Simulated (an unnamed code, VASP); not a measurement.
# Cross-check of PdRh8Cl24 (Pd adatom (hollow)) between VASP and the unnamed code, part 2 of 2

Aim: how closely do two programs agree when they are given the same cell, functional and k mesh? The cell is taken from a series of runs on this material, whose earlier steps may have relaxed, scaled, displaced or heated it; both programs get it as it stands.

VASP 6.6.1 and the unnamed code.

So far: The starting structure; the unnamed code: single point, PBE0.

**3. VASP: single point, PBE0**

Level of this step: PBE0, no spin polarisation; plane waves and PAW (Rh_pv, Cl, Pd) (VASP).

The same cell, functional, mesh and smearing now go to VASP, with its own data sets.

Lines of VASP's logs that name or quote its potential files are left out.

The run reads the wave functions of an earlier VASP run, which isn't shown here.

Input file INCAR:

```
SYSTEM = PdRh8Cl24
PREC = Accurate
ENCUT = 400
EDIFF = 1E-06
NELM = 100
ISMEAR = -1
SIGMA = 0.01
LREAL = Auto
ALGO = Normal
LHFCALC = .TRUE.
AEXX = 0.25
GGA = PE
LASPH = .TRUE.
NBANDS = 172
PRECFOCK = Fast
LORBIT = 11
LWAVE = .FALSE.
LCHARG = .FALSE.
ISIF = 2
LDIPOL = .TRUE.
IDIPOL = 3
DIPOL = 0.5 0.5 0.502
LVHAR = .TRUE.
```

Input file POSCAR:

```
PdRh8Cl24
1.0
   12.1486764838     -0.0034994872      0.0000000000
   -6.0723254208     10.5222248853      0.0000000000
    0.0000000000      0.0000000000     37.0000000000
Rh Cl Pd
8 24 1
Direct
    0.3400173727      0.0060464547      0.4997734228
    0.0065923692      0.3397224662      0.4997629946
    0.3399922004      0.5074667668      0.5000692854
    0.0068460454      0.8397954639      0.5000773309
    0.8402299246      0.0065092108      0.5000847928
    0.5078743267      0.3394946518      0.5001057632
    0.8404561055      0.5066842805      0.4995364965
    0.5070685505      0.8399947603      0.4995263224
    0.9966312324      0.4966069644      0.5347583684
    0.1750274364      0.3503602489      0.5367793614
    0.3506733522      0.1745099123      0.5368425117
    0.3511480903      0.3506551243      0.4650866450
    0.4953927285      0.1738974486      0.4646747879
    0.1744288126      0.4949666273      0.4646047994
    0.9961676699      0.9957912771      0.5356870324
    0.1736555537      0.8496661590      0.5352870346
    0.3490616996      0.6744201767      0.5349607241
    0.3526709939      0.8480763066      0.4631100300
    0.4960892082      0.6724654759      0.4643810728
    0.1729989308      0.9965093353      0.4647548509
    0.5025363484      0.5021168387      0.5362466416
    0.6749167048      0.3486843493      0.5350045238
    0.8502036008      0.1733561512      0.5353078659
    0.8485541613      0.3522449066      0.4631447271
    0.9968806416      0.1726168636      0.4647491758
    0.6729024294      0.4955405503      0.4643949388
    0.4967794709      0.9959633712      0.5347931144
    0.6731007880      0.8505789422      0.5355825460
    0.8509343530      0.6726810039      0.5355721004
    0.8503831693      0.8500055497      0.4647378356
    0.9965504710      0.6739159396      0.4644245886
    0.6743176350      0.9962402823      0.4644591598
    0.3348773365      0.3342852739      0.5734789691
```

Input file KPOINTS:

```
Automatic mesh
0
Gamma
1 1 1
0 0 0
```

The projector-augmented-wave data sets are Rh_pv, Cl and Pd (PBE family, release 64).

Command:

```sh
> export OMP_NUM_THREADS=3
> mpirun -np 1 vasp_gam
```

Numbers of over 12 decimals in the logs are rounded to 6 here.

What it wrote:

```text
[banner, memory and clock lines left out]
running    1 mpi-ranks, on    1 nodes
[...]
Offloading initialized ...    1 GPUs detected
[...]
LDA part: xc-table for (Slater+PW92), standard interpolation
 found WAVECAR, reading the header
 POSCAR, INCAR and KPOINTS ok, starting setup
[...]
reading WAVECAR
 the WAVECAR file was read successfully
 initial charge from wavefunction
 entering main loop
       N       E                     dE             d eps       ncg     rms          rms(c)
DAV:   1    -0.178123264148E+03   -0.17812E+03   -0.51742E+00   356   0.930E+00    0.593E+00
DAV:   2    -0.178121650999E+03    0.16131E-02   -0.22620E+00   348   0.686E+00    0.462E+00
DAV:   3    -0.178222821073E+03   -0.10117E+00   -0.38035E-01   368   0.155E+00    0.332E+00
DAV:   4    -0.178198974617E+03    0.23846E-01   -0.12788E-01   348   0.160E+00    0.184E+00
[...]
DAV:  50    -0.178204072802E+03   -0.11589E-05   -0.10474E-07   184   0.568E-04    0.212E-03
DAV:  51    -0.178204073858E+03   -0.10556E-05   -0.10090E-07   188   0.557E-04    0.209E-03
DAV:  52    -0.178204074831E+03   -0.97358E-06   -0.96911E-08   184   0.546E-04
   1 F= -.17820407E+03 E0= -.17820407E+03  d E =0.000000E+00
```

OUTCAR, selected parts (step 3):

```text
  Total      -11.3479309    -11.7010552     -9.9087486     -0.3006098     -0.3195409     -0.1728225
  in kB       -3.8446888     -3.9643276     -3.3570926     -0.1018468     -0.1082607     -0.0585524
  external PRESSURE =      -3.7220364 kB  Pullay stress =       0.0000000 kB

 POSITION                                       TOTAL-FORCE (eV/Angst)
 -----------------------------------------------------------------------------------
      4.09405      0.06243     18.49162        -0.033410      0.034821      0.069687
     -1.98282      3.57461     18.49123         0.042489     -0.015546      0.064740
      1.04895      5.33849     18.50256         0.037363     -0.013260      0.074289
     -5.01634      8.83649     18.50286         0.018079      0.010132     -0.005177
     10.16816      0.06555     18.50314        -0.004804      0.016213     -0.004197
      4.10848      3.57046     18.50391        -0.027923      0.023685      0.076918
      7.13368      5.32850     18.48285         0.016743     -0.014452     -0.019339
      1.05949      8.83684     18.48247        -0.018577      0.009215     -0.017803
      9.09219      5.22192     19.78606        -0.086337     -0.113856     -0.222157
     -0.00115      3.68596     19.86084        -0.250933      0.138386     -0.408633
      3.20054      1.83501     19.86317         0.252193     -0.149718     -0.418818
      2.13669      3.68844     17.20821         0.072966      0.126386      0.268016
      4.96240      1.82805     17.19297        -0.133005      0.054815      0.217238
     -0.88652      5.20754     17.19038         0.112426     -0.090181      0.222802
[...]
-----------------------------------------------------------------------------------
    total drift:                                0.001302      0.003458     -0.002771

  FREE ENERGIE OF THE ION-ELECTRON SYSTEM (eV)
  ---------------------------------------------------
  free  energy   TOTEN  =      -178.2040748314 eV

  energy  without entropy=     -178.2040748314  energy(sigma->0) =     -178.20407483

[... 3 further parts left out ...]
[key lines of the parts left out:]
E-fermi :  -4.7543
```

This run has no spin polarisation, so a moment on Rh, if there is one, isn't seen.

**4. Differences**

Known differences besides the potentials themselves: exact exchange at q = 0 is treated differently, which shows on coarse meshes; VASP keeps PBE cores, the unnamed code makes them for the functional; the unnamed code cuts the interaction across the vacuum, VASP repeats the sheet with a dipole correction (LDIPOL); the data sets hold 322 valence electrons in the unnamed code (on its default PAW (the set named soft_2) files) and 298 in VASP; the cutoff is 420 eV in the unnamed code and 400 eV in VASP (PREC = Accurate, projectors in real space); VASP takes a coarser grid for exact exchange (PRECFOCK = Fast). Total energies have different zeros and are not compared.

Compared:

```csv
quantity,unnamed code,VASP,difference
gap on the k mesh (eV),2.355,2.366,-0.010
```

Forces on 10 of the 33 atoms, those with the largest forces and the largest differences (eV/Å; atoms numbered as in POSCAR):

```csv
atom,"unnamed code x, y, z","VASP x, y, z"
Cl10,"-0.260, 0.138, -0.406","-0.251, 0.138, -0.409"
Cl11,"0.256, -0.157, -0.416","0.252, -0.150, -0.419"
Cl13,"-0.126, 0.051, 0.192","-0.133, 0.055, 0.217"
Cl14,"0.105, -0.087, 0.198","0.112, -0.090, 0.223"
Cl17,"0.162, -0.024, -0.239","0.166, -0.025, -0.261"
Cl18,"0.038, 0.180, 0.281","0.049, 0.177, 0.298"
Cl21,"-0.027, -0.042, -0.361","-0.027, -0.043, -0.365"
Cl22,"-0.103, 0.129, -0.241","-0.105, 0.132, -0.263"
Cl24,"0.136, 0.124, 0.278","0.128, 0.131, 0.295"
Pd33,"-0.024, -0.038, 0.159","-0.020, -0.028, 0.134"
```

The forces differ by 11 meV/Å r.m.s., which is 7.2 % of the r.m.s. force of 0.159 eV/Å (both taken over all components). A gap on the mesh is an upper bound, since the band edges may lie between its points. Where the cell holds vacuum, a pressure given here is an average over it and none of the material.

**5. What came out**

- r.m.s. force difference (single point, PBE0): 11 meV/Å

The r.m.s. force difference is 11 meV/Å (single point, PBE0), at about the 12 meV/Å picked in this series as the mark of a large difference. The data sets hold unlike numbers of valence electrons (322 in the unnamed code and 298 in VASP), so part of the differences may come from the potentials. How closely two codes agree says nothing of how well the functional describes the real material.

[Lines on the potential files, build, host, timing and source positions are cut from VASP's logs without a mark.]

[Logs are printed without paths, hosts, clocks, repeated set-up lines and the standing remarks that a program may print on its own settings, such as how far it seeks lower states.]

[Hosts, paths, dates, database ids (printed as entryN), source tags and the programs' standing remarks are cut or masked in the printed files.]

[VASP runs that did not converge can be left out without a line of their own.]
